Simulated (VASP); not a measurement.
PbAu2, 6 atoms in the cell. It takes space group Fd-3m (No. 227, cubic). The conventional cell has a = 7.927 Å, b = 7.927 Å, c = 7.927 Å, α = 90.00°, β = 90.00°, γ = 90.00°. Pb (site symmetry -43m) has 12 Au at 3.29 Å and 4 Pb at 3.43 Å as nearest neighbours. Au (site symmetry -3m) has 6 Au at 2.80 Å as nearest neighbours. 

- Program: VASP 6.6.1
- Task: single point
- Functional: PBE
- Potentials or basis: VASP PAW PBE potentials, release 64 (Pb_d, Au)
- Cutoff: 520 eV
- k mesh: 6 × 6 × 6
- Occupations: gaussian, width 0.015 eV
- Spin: no spin polarisation
- Further INCAR settings: ALGO = Normal; EDIFF = 1e-06; NBANDS = 45

Potentials or basis: VASP PAW PBE potentials, release 64 (Pb_d, Au).

Launch:

```console
$ cat potpaw_PBE.64/Pb_d/POTCAR potpaw_PBE.64/Au/POTCAR > POTCAR
$ mpirun -np 1 vasp_std > vasp.out
```

Hardware: 1 thread of Intel(R) Xeon(R) Platinum 8259CL CPU @ 2.50GHz (Skylake/Cascade Lake), on a shared host.

Question: How long does it take, and how much memory?

Answer: Run time: 83 s on 1 thread of Intel(R) Xeon(R) Platinum 8259CL CPU @ 2.50GHz (Skylake/Cascade Lake), on a shared host, peak memory 0.29 GiB. Counts: scf iterations 12, k points 16.
